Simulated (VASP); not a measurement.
# CrO2: structure and properties in VASP, part 7 of 8

Wanted: the relaxed cell of CrO2 and its properties. The start is a cell from a database of measured crystal structures.

VASP 6.6.1; AM05, spin-polarised from an antiferromagnetic start; plane waves and PAW (Cr_pv, O).

Still holding for the runs below: The magnetic state follows from one typed start and may not be the lowest.

So far. Step 11 (Volume scan with AM05 (run 3)): The run ends at a pressure of 5.43 GPa, with forces up to 0.12 eV/Å. Step 12 (Volume scan with AM05 (run 4)): The pressure falls from 5.43 to -0.06 GPa, so it vanishes between these two volumes.

### Step 13. Volume scan with AM05 (run 5)

INCAR reads:

```
SYSTEM = CrO2
PREC = Accurate
ENCUT = 520
EDIFF = 1E-06
NELM = 100
ISMEAR = 0
SIGMA = 0.05
LREAL = .FALSE.
ALGO = Normal
GGA = AM
NBANDS = 33
ISPIN = 2
MAGMOM = 1.729 -1.729 0.034 -0.034 0.034 -0.034
LMAXMIX = 4
LORBIT = 11
LWAVE = .FALSE.
LCHARG = .FALSE.
KPAR = 2
ISIF = 2
```

POSCAR reads:

```
CrO2
1.0
    4.4585618923      0.0000000000      0.0000000000
    0.0000000000      4.4585618923      0.0000000000
    0.0000000000      0.0000000000      2.8630589779
Cr O
2 4
Direct
    0.5000000000      0.5000000000      0.5000000000
    0.0000000000      0.0000000000      0.0000000000
    0.8049222138      0.1950777862      0.5000000000
    0.6950777862      0.6950777862      0.0000000000
    0.1950777862      0.8049222138      0.5000000000
    0.3049222138      0.3049222138      0.0000000000
```

KPOINTS reads:

```
Automatic mesh
0
Gamma
5 5 7
0 0 0
```

The projector-augmented-wave data sets are Cr_pv and O (PBE family, release 64).

Run with:

```
> mpirun -np 2 vasp_std
```

What it wrote:

```text
[... set-up lines as in an earlier step ...]
 entering main loop
       N       E                     dE             d eps       ncg     rms          rms(c)
DAV:   1     0.590816016061E+03    0.59082E+03   -0.26182E+04  3168   0.163E+03
DAV:   2    -0.140247459618E+02   -0.60484E+03   -0.55182E+03  3487   0.483E+02
DAV:   3    -0.653576173462E+02   -0.51333E+02   -0.50283E+02  3340   0.154E+02
DAV:   4    -0.664037163273E+02   -0.10461E+01   -0.10405E+01  3699   0.221E+01
[...]
DAV:  15    -0.512590906132E+02    0.12496E-04   -0.41986E-05  3536   0.741E-02    0.311E-02
DAV:  16    -0.512590863610E+02    0.42522E-05   -0.18141E-05  3597   0.349E-02    0.191E-02
DAV:  17    -0.512590869501E+02   -0.58906E-06   -0.71611E-06  3248   0.247E-02
   1 F= -.51259087E+02 E0= -.51256986E+02  d E =-.420252E-02  mag=     0.0000
```

Elapsed: 29 s, on 2 MPI ranks of Intel Xeon Platinum 8488C (Sapphire Rapids), shared host; peak memory 0.44 GiB.

Parts of OUTCAR (step 13):

```text
  Total       -1.6291039     -1.6291039     -2.0165132     -0.0000000      0.0000000      0.0000000
  in kB      -45.8605714    -45.8605714    -56.7664520     -0.0000000      0.0000000      0.0000000
  external PRESSURE =     -49.4958650 kB  Pullay stress =       0.0000000 kB

 POSITION                                       TOTAL-FORCE (eV/Angst)
 -----------------------------------------------------------------------------------
      2.22928      2.22928      1.43153         0.000000     -0.000000     -0.000000
      0.00000      0.00000      0.00000         0.000000     -0.000000     -0.000000
      3.58880      0.86977      1.43153         0.073434     -0.073434     -0.000000
      3.09905      3.09905      0.00000        -0.073434     -0.073434     -0.000000
      0.86977      3.58880      1.43153        -0.073434      0.073434      0.000000
      1.35951      1.35951      0.00000         0.073434      0.073434      0.000000
 -----------------------------------------------------------------------------------
    total drift:                                0.000000      0.000000      0.000000

  FREE ENERGIE OF THE ION-ELECTRON SYSTEM (eV)
  ---------------------------------------------------
  free  energy   TOTEN  =       -51.2590869501 eV

  energy  without entropy=      -51.2548844265  energy(sigma->0) =      -51.25698569

 magnetization (x)
# of ion       s       p       d       tot
------------------------------------------
    1        0.007   0.015   1.736   1.758
    2       -0.007  -0.015  -1.736  -1.758
    3        0.001   0.036   0.000   0.037
    4       -0.001  -0.036   0.000  -0.037
    5        0.001   0.036   0.000   0.037
    6       -0.001  -0.036   0.000  -0.037
--------------------------------------------------
tot          0.000   0.000  -0.000  -0.000

[... 1 part as in an earlier step ...]

[... 2 further parts left out ...]
[key lines of the parts left out:]
E-fermi :   5.5930
```

The pressure falls from -0.06 to -4.95 GPa.

The run ends at a pressure of -4.95 GPa, with forces up to 0.10 eV/Å.

### Step 14. Volume scan with AM05 (run 6)

INCAR is that of step 13.

POSCAR: that of step 13 with these lines changed.

```diff
@@ -2,5 +2,5 @@
 1.0
-    4.4585618923      0.0000000000      0.0000000000
-    0.0000000000      4.4585618923      0.0000000000
-    0.0000000000      0.0000000000      2.8630589779
+    4.4875144041      0.0000000000      0.0000000000
+    0.0000000000      4.4875144041      0.0000000000
+    0.0000000000      0.0000000000      2.8816507909
 Cr O
```

KPOINTS is that of step 13.

Run with:

```
> mpirun -np 2 vasp_std
```

What it wrote:

```text
[... set-up lines as in an earlier step ...]
 entering main loop
       N       E                     dE             d eps       ncg     rms          rms(c)
DAV:   1     0.598067287845E+03    0.59807E+03   -0.26197E+04  3168   0.164E+03
DAV:   2    -0.123473018728E+02   -0.61041E+03   -0.55901E+03  3520   0.488E+02
DAV:   3    -0.653175702907E+02   -0.52970E+02   -0.51674E+02  3373   0.155E+02
DAV:   4    -0.665059872016E+02   -0.11884E+01   -0.11806E+01  3623   0.225E+01
[...]
DAV:  16    -0.512122638999E+02    0.41922E-05   -0.17980E-05  3500   0.341E-02    0.205E-02
DAV:  17    -0.512122642376E+02   -0.33767E-06   -0.10106E-05  3296   0.294E-02    0.101E-02
DAV:  18    -0.512122637217E+02    0.51586E-06   -0.19605E-06  2490   0.179E-02
   1 F= -.51212264E+02 E0= -.51209666E+02  d E =-.519644E-02  mag=     0.0000
```

Wall time 31 s (2 MPI ranks); peak memory 0.44 GiB.

From OUTCAR (step 14):

```text
  Total       -3.0695948     -3.0695948     -3.8228586     -0.0000000      0.0000000      0.0000000
  in kB      -84.7497783    -84.7497783   -105.5469651     -0.0000000      0.0000000      0.0000000
  external PRESSURE =     -91.6821739 kB  Pullay stress =       0.0000000 kB

 POSITION                                       TOTAL-FORCE (eV/Angst)
 -----------------------------------------------------------------------------------
      2.24376      2.24376      1.44083         0.000000      0.000000      0.000000
      0.00000      0.00000      0.00000         0.000000      0.000000      0.000000
      3.61210      0.87541      1.44083         0.145039     -0.145039      0.000000
      3.11917      3.11917      0.00000        -0.145039     -0.145039      0.000000
      0.87541      3.61210      1.44083        -0.145039      0.145039     -0.000000
      1.36834      1.36834      0.00000         0.145039      0.145039     -0.000000
 -----------------------------------------------------------------------------------
    total drift:                                0.000000      0.000000      0.000000

  FREE ENERGIE OF THE ION-ELECTRON SYSTEM (eV)
  ---------------------------------------------------
  free  energy   TOTEN  =       -51.2122637217 eV

  energy  without entropy=      -51.2070672835  energy(sigma->0) =      -51.20966550

 magnetization (x)
# of ion       s       p       d       tot
------------------------------------------
    1        0.008   0.015   1.767   1.790
    2       -0.008  -0.015  -1.767  -1.790
    3        0.001   0.040   0.000   0.041
    4       -0.001  -0.040   0.000  -0.041
    5        0.001   0.040   0.000   0.041
    6       -0.001  -0.040   0.000  -0.041
--------------------------------------------------
tot          0.000   0.000   0.000   0.000

[... 1 part as in an earlier step ...]

[... 2 further parts left out ...]
[key lines of the parts left out:]
E-fermi :   5.3267
```

Spin moment in the PAW sphere by atom:

| atom | spin moment in the PAW sphere (μB) |
| --- | --- |
| Cr1 | 1.79 |
| Cr2 | -1.79 |
| O3 | 0.04 |
| O4 | -0.04 |
| O5 | 0.04 |
| O6 | -0.04 |

The pressure falls from -4.95 to -9.17 GPa.

The run ends at a pressure of -9.17 GPa, with forces up to 0.21 eV/Å.

### Step 15. Volume scan with AM05 (run 7)

A prediction first. A parabola through the 6 pressures of evenly scaled cells so far, P = -0.06 -258.1 t +654 t² GPa with t = ln(V/V₁) and V₁ the volume at scale 1, gives -12.89 GPa at t = +0.0583.

INCAR is that of step 14.

POSCAR: that of step 14 with these lines changed.

```diff
@@ -2,5 +2,5 @@
 1.0
-    4.4875144041      0.0000000000      0.0000000000
-    0.0000000000      4.4875144041      0.0000000000
-    0.0000000000      0.0000000000      2.8816507909
+    4.5160980691      0.0000000000      0.0000000000
+    0.0000000000      4.5160980691      0.0000000000
+    0.0000000000      0.0000000000      2.9000057494
 Cr O
```

KPOINTS is that of step 14.

Run with:

```
> mpirun -np 2 vasp_std
```

What it wrote:

```text
[... set-up lines as in an earlier step ...]
 entering main loop
       N       E                     dE             d eps       ncg     rms          rms(c)
DAV:   1     0.583749893674E+03    0.58375E+03   -0.26147E+04  3168   0.163E+03
DAV:   2    -0.143038143949E+02   -0.59805E+03   -0.54872E+03  3554   0.480E+02
DAV:   3    -0.654949783336E+02   -0.51191E+02   -0.50049E+02  3309   0.152E+02
DAV:   4    -0.665839355384E+02   -0.10890E+01   -0.10817E+01  3701   0.219E+01
[...]
DAV:  16    -0.511369849096E+02    0.37263E-05   -0.19286E-05  3588   0.320E-02    0.211E-02
DAV:  17    -0.511369853449E+02   -0.43525E-06   -0.10651E-05  3279   0.322E-02    0.123E-02
DAV:  18    -0.511369844534E+02    0.89149E-06   -0.31493E-06  2791   0.218E-02
   1 F= -.51136984E+02 E0= -.51133890E+02  d E =-.618898E-02  mag=    -0.0000
```

Elapsed: 32 s, on 2 MPI ranks; peak memory 0.44 GiB; 61 s of CPU time.

Parts of OUTCAR (step 15):

```text
  Total       -4.4444765     -4.4444765     -5.5175421      0.0000000      0.0000000      0.0000000
  in kB     -120.3942135   -120.3942135   -149.4619525      0.0000000      0.0000000      0.0000000
  external PRESSURE =    -130.0834598 kB  Pullay stress =       0.0000000 kB

 POSITION                                       TOTAL-FORCE (eV/Angst)
 -----------------------------------------------------------------------------------
      2.25805      2.25805      1.45000         0.000000      0.000000     -0.000000
      0.00000      0.00000      0.00000         0.000000      0.000000     -0.000000
      3.63511      0.88099      1.45000         0.213530     -0.213530     -0.000000
      3.13904      3.13904      0.00000        -0.213530     -0.213530     -0.000000
      0.88099      3.63511      1.45000        -0.213530      0.213530     -0.000000
      1.37706      1.37706      0.00000         0.213530      0.213530      0.000000
 -----------------------------------------------------------------------------------
    total drift:                                0.000000      0.000000      0.000000

  FREE ENERGIE OF THE ION-ELECTRON SYSTEM (eV)
  ---------------------------------------------------
  free  energy   TOTEN  =       -51.1369844534 eV

  energy  without entropy=      -51.1307954696  energy(sigma->0) =      -51.13388996

 magnetization (x)
# of ion       s       p       d       tot
------------------------------------------
    1        0.008   0.016   1.800   1.824
    2       -0.008  -0.016  -1.800  -1.824
    3        0.001   0.044   0.000   0.044
    4       -0.001  -0.044   0.000  -0.044
    5        0.001   0.044   0.000   0.044
    6       -0.001  -0.044   0.000  -0.044
--------------------------------------------------
tot          0.000   0.000  -0.000  -0.000

[... 1 part as in an earlier step ...]

[... 2 further parts left out ...]
[key lines of the parts left out:]
E-fermi :   5.0730
```

Spin moment in the PAW sphere by atom:

| atom | spin moment in the PAW sphere (μB) |
| --- | --- |
| Cr1 | 1.82 |
| Cr2 | -1.82 |
| O3 | 0.04 |
| O4 | -0.04 |
| O5 | 0.04 |
| O6 | -0.04 |

The pressure falls from -9.17 to -13.01 GPa. The parabola predicted -12.89 GPa, +0.12 GPa off.

### Step 16. Comparing the runs

Times are for 2 MPI ranks of Intel Xeon Platinum 8488C (Sapphire Rapids), shared host. The series side by side:

| no. | volume scale | energy above the lowest point (meV/atom) | pressure (GPa) | time | memory (GiB) |
| --- | --- | --- | --- | --- | --- |
| 1 | 0.94 | 31.66 | 18.41 | 23 s | 0.41 |
| 2 | 0.96 | 13.85 | 11.56 | 23 s | 0.41 |
| 3 | 0.98 | 3.54 | 5.430 | 29 s | 0.44 |
| 4 | 1 | 0 | -0.05613 | 30 s | 0.44 |
| 5 | 1.02 | 2.49 | -4.950 | 29 s | 0.44 |
| 6 | 1.04 | 10.38 | -9.168 | 31 s | 0.44 |
| 7 | 1.06 | 23.01 | -13.01 | 32 s | 0.44 |

### Step 17. Fit for AM05

This step: Birch-Murnaghan fit, AM05; plane waves and PAW (VASP 6.6.1).

Derived from the runs above.

Numbers from this step:

* pressure derivative of the bulk modulus: 4.666
* r.m.s. error of the fit: 1.26e-5 eV/atom
* minimum inside the sampled range: yes
* bulk modulus: 257.3 GPa
* equilibrium volume of the fit: 9.313 Å³/atom

Table of energy above the fitted minimum by volume:

| volume (Å³/atom) | energy above the fitted minimum (eV/atom) |
| --- | --- |
| 8.742 | 0.0317 |
| 8.928 | 0.0138 |
| 9.114 | 0.00355 |
| 9.300 | 1.9e-6 |
| 9.486 | 0.00249 |
| 9.672 | 0.0104 |
| 9.858 | 0.0230 |

The fitted volume lies +0.14 % from the relaxed one. At a finite cutoff and mesh the minimum of the energy and the zero of the stress don't quite coincide, and the relaxation stops at a threshold. The atoms bear forces along the scan, since they were held; freeing them would lower the modulus.

### Step 18. Independent-particle dielectric function (AM05)

This step: AM05, spin-polarised from an antiferromagnetic start; plane waves and PAW (Cr_pv, O) (VASP 6.6.1).

LOPTICS sums transitions from filled to empty bands. The mesh is finer than in the run before. NBANDS is raised for it.

INCAR: that of step 15 with these lines changed.

```diff
@@ -10,3 +10,3 @@
 GGA = AM
-NBANDS = 33
+NBANDS = 72
 ISPIN = 2
@@ -18,2 +18,4 @@
 KPAR = 2
-ISIF = 2
+LOPTICS = .TRUE.
+NEDOS = 1500
+CSHIFT = 0.1
```

POSCAR: that of step 15 with these lines changed.

```diff
@@ -2,5 +2,5 @@
 1.0
-    4.5160980691      0.0000000000      0.0000000000
-    0.0000000000      4.5160980691      0.0000000000
-    0.0000000000      0.0000000000      2.9000057494
+    4.4292283990      0.0000000000      0.0000000000
+    0.0000000000      4.4292283990      0.0000000000
+    0.0000000000      0.0000000000      2.8442225182
 Cr O
```

KPOINTS reads:

```
Automatic mesh
0
Gamma
7 7 10
0 0 0
```

Run with:

```
> mpirun -np 2 vasp_std
```

What it wrote:

```text
[... set-up lines as in an earlier step ...]
 entering main loop
       N       E                     dE             d eps       ncg     rms          rms(c)
DAV:   1     0.533666796213E+03    0.53367E+03   -0.19682E+04 17320   0.754E+02
DAV:   2    -0.210190202590E+02   -0.55469E+03   -0.50089E+03 17320   0.271E+02
DAV:   3    -0.657607927933E+02   -0.44742E+02   -0.42813E+02 19720   0.837E+01
DAV:   4    -0.663007753802E+02   -0.53998E+00   -0.53864E+00 19904   0.907E+00
DAV:   5    -0.663024923932E+02   -0.17170E-02   -0.17170E-02 19488   0.515E-01    0.437E+01
DAV:   6    -0.600627122364E+02    0.62398E+01   -0.13935E+01 20736   0.432E+01    0.393E+01
DAV:   7    -0.543197854776E+02    0.57429E+01   -0.23574E+01 18944   0.431E+01    0.196E+01
DAV:   8    -0.512301008590E+02    0.30897E+01   -0.88187E-01 19808   0.113E+01    0.500E+00
DAV:   9    -0.512804636919E+02   -0.50363E-01   -0.26992E-01 19960   0.246E+00    0.254E+00
DAV:  10    -0.512702304927E+02    0.10233E-01   -0.25987E-02 19864   0.752E-01    0.130E+00
DAV:  11    -0.512754171002E+02   -0.51866E-02   -0.83855E-03 19872   0.393E-01    0.604E-01
DAV:  12    -0.512743805202E+02    0.10366E-02   -0.14189E-03 19368   0.327E-01    0.271E-01
DAV:  13    -0.512745044982E+02   -0.12398E-03   -0.24201E-04 19424   0.692E-02    0.114E-01
DAV:  14    -0.512745447498E+02   -0.40252E-04   -0.37200E-05 19664   0.329E-02    0.369E-02
DAV:  15    -0.512745440597E+02    0.69011E-06   -0.40506E-06 19728   0.177E-02
   1 F= -.51274544E+02 E0= -.51271043E+02  d E =-.700249E-02  mag=    -0.0000
 optical routines
 imaginary and real dielectric function
 recalculating local potential from charge density
 direction            1
 direction            2
 direction            3
```

Run time: 2.1 min. Hardware: 2 MPI ranks; peak memory 1.4 GiB.

Parts of OUTCAR (step 18):

```text
   k-points           NKPTS =     60   k-points in BZ     NKDIM =     60   number of bands    NBANDS=     72

   NELECT =      48.0000    total number of electrons

 E-fermi :   5.8696

 spin component 1
 k-point     1 :       0.0000    0.0000    0.0000
  band No.  band energies     occupation
    ...
     21       4.4697      1.00000
     22       4.7248      1.00000
     23       4.8482      1.00000
     24       5.0851      1.00000
     25       5.8064      0.96297
     26       6.3559      0.00000
     27       6.7141      0.00000
     28       7.8860      0.00000
     29       8.3186      0.00000
     30      10.0679      0.00000
    ...

 k-point     2 :       0.1429    0.0000    0.0000
  band No.  band energies     occupation
    ...
     20       3.8975      1.00000
     21       4.1916      1.00000
     22       4.7115      1.00000
     23       5.0314      1.00000
     24       5.2479      1.00000
     25       5.9604      0.00510
     26       6.6163      0.00000
     27       6.8423      0.00000
     28       8.0257      0.00000
     29       8.2543      0.00000
    ...

  Total       -0.0446382     -0.0446382      0.1753755      0.0000000      0.0000000      0.0000000
  in kB       -1.2817328     -1.2817328      5.0356980      0.0000000      0.0000000      0.0000000
  external PRESSURE =       0.8240775 kB  Pullay stress =       0.0000000 kB

 POSITION                                       TOTAL-FORCE (eV/Angst)
 -----------------------------------------------------------------------------------
      2.21461      2.21461      1.42211         0.000000      0.000000      0.000000
      0.00000      0.00000      0.00000         0.000000      0.000000      0.000000
      3.56518      0.86404      1.42211        -0.008647      0.008647     -0.000000
      3.07866      3.07866      0.00000         0.008647      0.008647     -0.000000
      0.86404      3.56518      1.42211         0.008647     -0.008647      0.000000
      1.35057      1.35057      0.00000        -0.008647     -0.008647      0.000000
 -----------------------------------------------------------------------------------
    total drift:                                0.000000      0.000000      0.000000

  FREE ENERGIE OF THE ION-ELECTRON SYSTEM (eV)
  ---------------------------------------------------
  free  energy   TOTEN  =       -51.2745440597 eV

  energy  without entropy=      -51.2675415650  energy(sigma->0) =      -51.27104281

 plasma frequency squared (from intraband transitions) (eV^2)
  --------------------------------------------------------------------------------------
      10.038       0.000       0.000
       0.000      10.038       0.000
       0.000       0.000      10.288

 magnetization (x)
# of ion       s       p       d       tot
------------------------------------------
    1        0.007   0.015   1.712   1.734
    2       -0.007  -0.015  -1.712  -1.734
    3        0.001   0.032   0.000   0.032
    4       -0.001  -0.032   0.000  -0.032
    5        0.001   0.032   0.000   0.032
    6       -0.001  -0.032   0.000  -0.032
--------------------------------------------------
tot          0.000   0.000   0.000   0.000

[... 8 parts as in an earlier step ...]

[... 10 further parts left out ...]
```

These are independent-particle spectra without excitons or local fields, and fine structure depends on the mesh and on CSHIFT. The intraband (Drude) part is not in this spectrum.

Numbers from this step:

| Quantity | Value |
| --- | --- |
| SCF cycles | 15 |
| bands | 72 |
| irreducible k-points | 60 |
| free energy (TOTEN) | -51.2745 eV |
| energy at zero smearing | -51.2710 eV |
| Fermi energy | 5.870 eV |
| pressure | 0.08241 GPa |

Spin moment in the PAW sphere by atom:

| atom | spin moment in the PAW sphere (μB) |
| --- | --- |
| Cr1 | 1.73 |
| Cr2 | -1.73 |
| O3 | 0.03 |
| O4 | -0.03 |
| O5 | 0.03 |
| O6 | -0.03 |

The imaginary dielectric function has structure finer than the step of the table below, so its rows give means over 1 eV, whole bins alone (the curve runs from 0 to 25.0 eV). Peaks (eV: height): xx 0.1: 132; zz 0.1: 278.

Table of imaginary dielectric function by photon energy; means over each step:

| photon energy (eV) | xx | zz |
| --- | --- | --- |
| 1 | 9.97 | 18.8 |
| 2 | 8.58 | 6.76 |
| 3 | 6.30 | 7.24 |
| 4 | 6.99 | 6.91 |
| 5 | 6.53 | 6.20 |
| 6 | 5.34 | 7.28 |
| 7 | 6.22 | 8.03 |
| 8 | 2.94 | 6.48 |
| 9 | 1.55 | 2.91 |
| 10 | 0.924 | 0.994 |
| 11 | 0.722 | 0.686 |
| 12 | 0.955 | 0.574 |
| 13 | 1.17 | 0.615 |
| 14 | 1.73 | 1.12 |
| 15 | 1.50 | 1.21 |
| 16 | 1.62 | 1.52 |
| 17 | 1.47 | 2.14 |
| 18 | 1.67 | 2.34 |
| 19 | 1.89 | 1.93 |
| 20 | 2.33 | 1.89 |
| 21 | 1.83 | 1.70 |
| 22 | 1.63 | 1.22 |
| 23 | 1.31 | 1.51 |
| 24 | 1.27 | 1.14 |

Real dielectric function against photon energy:

| photon energy (eV) | xx | zz |
| --- | --- | --- |
| 0 | 235 | 457 |
| 1 | 1.93 | -8.02 |
| 2 | 6.94 | 4.03 |
| 3 | 4.08 | 7.25 |
| 4 | 3.79 | 2.69 |
| 5 | 0.612 | 2.83 |
| 6 | 2.21 | 4.77 |
| 7 | -1.19 | 0.121 |
| 8 | -1.78 | -3.98 |
| 9 | -0.659 | -3.16 |
| 10 | 0.209 | -1.38 |
| 11 | 0.862 | -0.345 |
| 12 | 1.47 | 0.482 |
| 13 | 1.74 | 1.21 |
| 14 | 1.77 | 1.33 |
| 15 | 1.45 | 1.91 |
| 16 | 1.15 | 1.70 |
| 17 | 1.42 | 1.76 |
| 18 | 1.58 | 1.01 |
| 19 | 1.40 | 0.340 |
| 20 | 0.400 | 0.367 |
| 21 | 0.586 | 0.271 |
| 22 | 0.162 | 0.271 |
| 23 | 0.312 | 0.354 |
| 24 | 0.320 | -0.143 |

(Continued in part 8 of 8.)

[Lines on the potential files, build, host, timing and source positions are cut from VASP's logs without a mark.]

[Logs are printed without paths, hosts, clocks, repeated set-up lines and the standing remarks that a program may print on its own settings, such as how far it seeks lower states.]

[Hosts, paths, dates, database ids (printed as entryN), source tags and the programs' standing remarks are cut or masked in the printed files.]

[A measured line is paired with the nearest computed mode of its activity, which favours agreement.]

[In band tables of VASP the shares of atoms and orbitals are scaled to a sum of 1 inside the atoms' spheres.]
